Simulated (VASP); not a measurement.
# LuZn (Pm-3m) in VASP: relaxation of the atoms with r2SCAN

Aim: the relaxation of the atoms of LuZn with r2SCAN.

All numbers are computed with VASP 6.6.1; they aren't measurements. Logs are shortened: lines on timing, memory, paths and dates and some standing lists are left out, and cuts for length are marked.

## (1) The cell of the first run

It takes space group Pm-3m (No. 221, cubic). The conventional cell has a = 3.528 Å, b = 3.528 Å, c = 3.528 Å, α = 90.00°, β = 90.00°, γ = 90.00°. Lu (site symmetry m-3m) has 8 Zn at 3.05 Å and 6 Lu at 3.53 Å within 4.0 Å. Within 4.0 Å of Zn (site symmetry m-3m) lie 8 Lu at 3.05 Å and 6 Zn at 3.53 Å.

## (2) Relaxation of the atoms, r2SCAN

The input, POSCAR:

```
LuZn
1.0
    3.5276036400      0.0000000000      0.0000000000
    0.0000000000      3.5276036400      0.0000000000
    0.0000000000      0.0000000000      3.5276036400
Lu Zn
1 1
Direct
    0.0000000000      0.0000000000      0.0000000000
    0.5000000000      0.5000000000      0.5000000000
```

The input, INCAR.step1:

```
SYSTEM = LuZn
PREC = Accurate
ENCUT = 520
ISMEAR = -1
SIGMA = 0.1
LREAL = .FALSE.
LASPH = .TRUE.
NELM = 80
GGA = PE
ALGO = Normal
EDIFF = 1E-4
LWAVE = .TRUE.
LCHARG = .FALSE.
```

The input, INCAR.step2:

```
SYSTEM = LuZn
PREC = Accurate
ENCUT = 520
EDIFF = 1E-6
ISMEAR = -1
SIGMA = 0.1
LREAL = .FALSE.
LASPH = .TRUE.
NELM = 80
ALGO = Normal
ISIF = 2
LWAVE = .FALSE.
LCHARG = .FALSE.
METAGGA = R2SCAN
LMIXTAU = .TRUE.
IBRION = 2
NSW = 50
EDIFFG = -0.01
ISTART = 1
```

The input, KPOINTS:

```
regular mesh
0
G
  10 10 10
  0 0 0
```

Potentials or basis: VASP PAW PBE potentials, release 64 (Lu, Zn).

Started as:

```bash
> cat potpaw_PBE.64/Lu/POTCAR potpaw_PBE.64/Zn/POTCAR > POTCAR
> cp INCAR.step1 INCAR
> mpirun -np 1 vasp_std > vasp.out
> cp INCAR.step2 INCAR
> mpirun -np 1 vasp_std > vasp.out
```

OUTCAR:

```text
SYSTEM = LuZn
   PREC = Accurate
   ENCUT = 520
   EDIFF = 1E-6
   ISMEAR = -1
   LREAL = .FALSE.
   LASPH = .TRUE.
   NELM = 80
   ISIF = 2
   METAGGA = R2SCAN
   IBRION = 2
   NSW = 50
   EDIFFG = -0.01
   ISTART = 1

 ion  position               nearest neighbor table
   1  0.000  0.000  0.000-   2 3.05   2 3.05   2 3.05   2 3.05   2 3.05   2 3.05   2 3.05   2 3.05

   2  0.500  0.500  0.500-   1 3.05   1 3.05   1 3.05   1 3.05   1 3.05   1 3.05   1 3.05   1 3.05

  LATTYP: Found a simple cubic cell.
 ALAT       =     3.5276036400

  Lattice vectors:

 A1 = (   3.5276036400,   0.0000000000,   0.0000000000)
 A2 = (   0.0000000000,   3.5276036400,   0.0000000000)
 A3 = (   0.0000000000,   0.0000000000,   3.5276036400)

Analysis of symmetry for initial positions (statically):
=====================================================================
 Subroutine PRICEL returns:
 Original cell was already a primitive cell.

 Routine SETGRP: Setting up the symmetry group for a
 simple cubic supercell.

 Subroutine GETGRP returns: Found 48 space group operations
 (whereof 48 operations were pure point group operations)
 out of a pool of 48 trial point group operations.

The static configuration has the point symmetry O_h .

Analysis of symmetry for dynamics (positions and initial velocities):
=====================================================================
 Subroutine PRICEL returns:
 Original cell was already a primitive cell.

 Routine SETGRP: Setting up the symmetry group for a
 simple cubic supercell.

 Subroutine GETGRP returns: Found 48 space group operations
 (whereof 48 operations were pure point group operations)
 out of a pool of 48 trial point group operations.

The dynamic configuration has the point symmetry O_h .

 Subroutine INISYM returns: Found 48 space group operations
 (whereof 48 operations are pure point group operations),
 and found     1 'primitive' translations

----------------------------------------------------------------------------------------

                                     Primitive cell

  volume of cell :      43.8975

  direct lattice vectors                    reciprocal lattice vectors
     3.527603640  0.000000000  0.000000000     0.283478560  0.000000000  0.000000000
[... 80 lines left out ...]
   ISPIN  =      1    spin polarized calculation?
   LNONCOLLINEAR =      F non collinear calculations
   LSORBIT =      F    spin-orbit coupling
   LASPH  =      T    aspherical Exc in radial PAW
   ENCUT  =  520.0 eV  38.22 Ry    6.18 a.u.   6.56  6.56  6.56*2*pi/ulx,y,z
   NELM   =     80;   NELMIN=  2; NELMDL=  0     # of ELM steps
   EDIFF  = 0.1E-05   stopping-criterion for ELM
   LREAL  =      F    real-space projection
   EDIFFG = -.1E-01   stopping-criterion for IOM
   NSW    =     50    number of steps for IOM
   IBRION =      2    ionic relax: 0-MD 1-quasi-New 2-CG
   NFREE  =      1    steps in history (QN), initial steepest desc. (CG)
   ISIF   =      2    stress and relaxation
   ISYM   =      2    0-nonsym 1-usesym 2-fastsym
   POTIM  = 0.5000    time-step for ionic-motion
   TEBEG  =    0.0;   TEEND  =   0.0 temperature during run
   PSTRESS=    0.0 pullay stress
   NELECT =      37.0000    total number of electrons
   NUPDOWN=      -1.0000    fix difference up-down
   EMIN   =  10.00;   EMAX   =-10.00  energy-range for DOS
   EFERMI =   0.00;   METHOD = LEGACY
   ISMEAR =    -1;   SIGMA  =   0.10  broadening in eV -4-tet -1-fermi 0-gaus
   EFERMI_NEDOS =   21; number of points for ismear=-14 and -15
   IALGO  =     38    algorithm
   IMIX   =      4    mixing-type and parameters
     AMIX     =   0.40;   BMIX     =  1.00
     AMIX_MAG =   1.60;   BMIX_MAG =  1.00
  volume/ion in A,a.u.               =      21.95       148.12
  Fermi-wavevector in a.u.,A,eV,Ry     =   1.546425  2.922320 32.537399  2.391431
  Thomas-Fermi vector in A             =   2.651663
   LORBIT       =      0    0 simple, 1 ext, 2 COOP (PROOUT), +10 PAW based schemes
   METAGGA = R2SCAN    functional components
   LHFCALC =     F    Hartree Fock is set to
   AEXX    =    0.0000 exact exchange contribution
   IVDW    =     0    specifies the selected vdW correction
   LEPSILON=     F    determine dielectric tensor
   LRPA    =     F    only Hartree local field effects (RPA)
 conjugate gradient relaxation of ions
 non-spin polarized calculation
  energy-cutoff  :      520.00
  volume of cell :       43.90
 maximum number of plane-waves:      1213
 NGX is ok and might be reduce to    28
   NGX = 13   NGY = 13   NGZ = 13

 number of electron      37.0000035 magnetization

 Free energy of the ion-electron system (eV)
  ---------------------------------------------------
  ext. energy  EPLUGINS =         0.00000000
  ---------------------------------------------------
  free energy    TOTEN  =       -47.73775774 eV

  energy without entropy =      -47.69571349  energy(sigma->0) =      -47.71673561

 E-fermi :   2.4525     XC(G=0): -12.0349

 val. band max:        2.4519828158   @ k =   0.2000   0.2000   0.2000
 cond. band min:       2.5316580535   @ k =   0.3000   0.2000   0.2000
 fundamental gap:      0.0796752376
 Fermi energy:         2.4525355240

 k-point     1 :       0.0000    0.0000    0.0000
  band No.  band energies     occupation
      1     -55.8267      2.00000
      2     -25.7263      2.00000
      3     -25.7263      2.00000
      4     -25.7263      2.00000
      5      -5.7079      2.00000
      6      -5.0116      2.00000
[... 589 lines left out ...]
     21       4.6030      0.00000
     22       6.8996      0.00000

 [... further k-points ...]

------------------------ aborting loop because EDIFF is reached ----------------------------------------

  FORCE on cell =-STRESS in cart. coord.  units (eV):
  Direction    XX          YY          ZZ          XY          YZ          ZX
  --------------------------------------------------------------------------------------
  -------------------------------------------------------------------------------------
  Total       -0.9872299     -0.9872299     -0.9872299     -0.0000000     -0.0000000      0.0000000
  in kB      -36.0320983    -36.0320983    -36.0320983     -0.0000000     -0.0000000      0.0000000
  external PRESSURE =     -36.0320983 kB  Pullay stress =       0.0000000 kB

 VOLUME and BASIS-vectors are now :
 -----------------------------------------------------------------------------
  energy-cutoff  :      520.00
  volume of cell :       43.90
      direct lattice vectors                 reciprocal lattice vectors
     3.527603640  0.000000000  0.000000000     0.283478560  0.000000000  0.000000000
     0.000000000  3.527603640  0.000000000     0.000000000  0.283478560  0.000000000
     0.000000000  0.000000000  3.527603640     0.000000000  0.000000000  0.283478560

 POSITION                                       TOTAL-FORCE (eV/Angst)
 -----------------------------------------------------------------------------------
      0.00000      0.00000      0.00000         0.000000      0.000000      0.000000
      1.76380      1.76380      1.76380         0.000000      0.000000      0.000000
 -----------------------------------------------------------------------------------
    total drift:                                0.000000      0.000000      0.000000

  FREE ENERGIE OF THE ION-ELECTRON SYSTEM (eV)
  ---------------------------------------------------
  free  energy   TOTEN  =       -47.7377577374 eV

  energy  without entropy=      -47.6957134879  energy(sigma->0) =      -47.71673561

 reached required accuracy - stopping structural energy minimisation
```

OUTCAR.step1:

```text
SYSTEM = LuZn
   PREC = Accurate
   ENCUT = 520
   ISMEAR = -1
   LREAL = .FALSE.
   LASPH = .TRUE.
[... 822 lines left out ...]
      0.00000      0.00000      0.00000         0.000000      0.000000      0.000000
      1.76380      1.76380      1.76380         0.000000      0.000000      0.000000
 -----------------------------------------------------------------------------------
    total drift:                                0.000000      0.000000      0.000000

  FREE ENERGIE OF THE ION-ELECTRON SYSTEM (eV)
  ---------------------------------------------------
  free  energy   TOTEN  =        -6.3252318614 eV

  energy  without entropy=       -6.2743637860  energy(sigma->0) =       -6.29979782
```

OSZICAR.step1:

```text
N       E                     dE             d eps       ncg     rms          rms(c)
DAV:   1     0.170085131654E+03    0.17009E+03   -0.16142E+04  3102   0.541E+03
DAV:   2     0.594980406508E+01   -0.16414E+03   -0.16183E+03  2544   0.447E+02
DAV:   3    -0.608993396853E+01   -0.12040E+02   -0.11946E+02  2866   0.109E+02
DAV:   4    -0.657699409923E+01   -0.48706E+00   -0.48628E+00  3740   0.184E+01
DAV:   5    -0.658724255087E+01   -0.10248E-01   -0.10247E-01  3156   0.243E+00    0.485E+00
DAV:   6    -0.635858565363E+01    0.22866E+00   -0.12211E+00  2954   0.188E+01    0.272E+00
DAV:   7    -0.633363961105E+01    0.24946E-01   -0.18757E-01  2998   0.728E+00    0.107E+00
DAV:   8    -0.632541238000E+01    0.82272E-02   -0.30225E-02  3720   0.180E+00    0.138E-01
DAV:   9    -0.632517541614E+01    0.23696E-03   -0.19593E-03  3764   0.848E-01    0.930E-02
DAV:  10    -0.632523186144E+01   -0.56445E-04   -0.47457E-04  2908   0.306E-01
   1 F= -.63252319E+01 E0= -.62997978E+01  d E =-.508681E-01
```

Wall time 2.6 min (1 thread of Oxide Virtual Turin-like, shared host); peak memory 0.19 GiB.

What came out:

```
Free energy             : -47.7378 eV
Pressure after relaxing : -3.6 GPa
Band gap on the k mesh  : zero (an odd number of electrons rules out a gap without spin polarisation)
```

Final structure:
```
CELL_PARAMETERS angstrom
3.52760 0.00000 0.00000
0.00000 3.52760 0.00000
0.00000 0.00000 3.52760
ATOMIC_POSITIONS crystal
Lu 0.00000 0.00000 0.00000
Zn 0.50000 0.50000 0.50000
```

Caveat: the relaxation stopped at its first step, so nothing moved; the PAW data sets were made with another functional, which shifts forces and pressure a little; spin-orbit coupling is left out, which moves the levels of the heavy elements.

The gap in the log of VASP goes by the Fermi energy; the results here count the filled bands.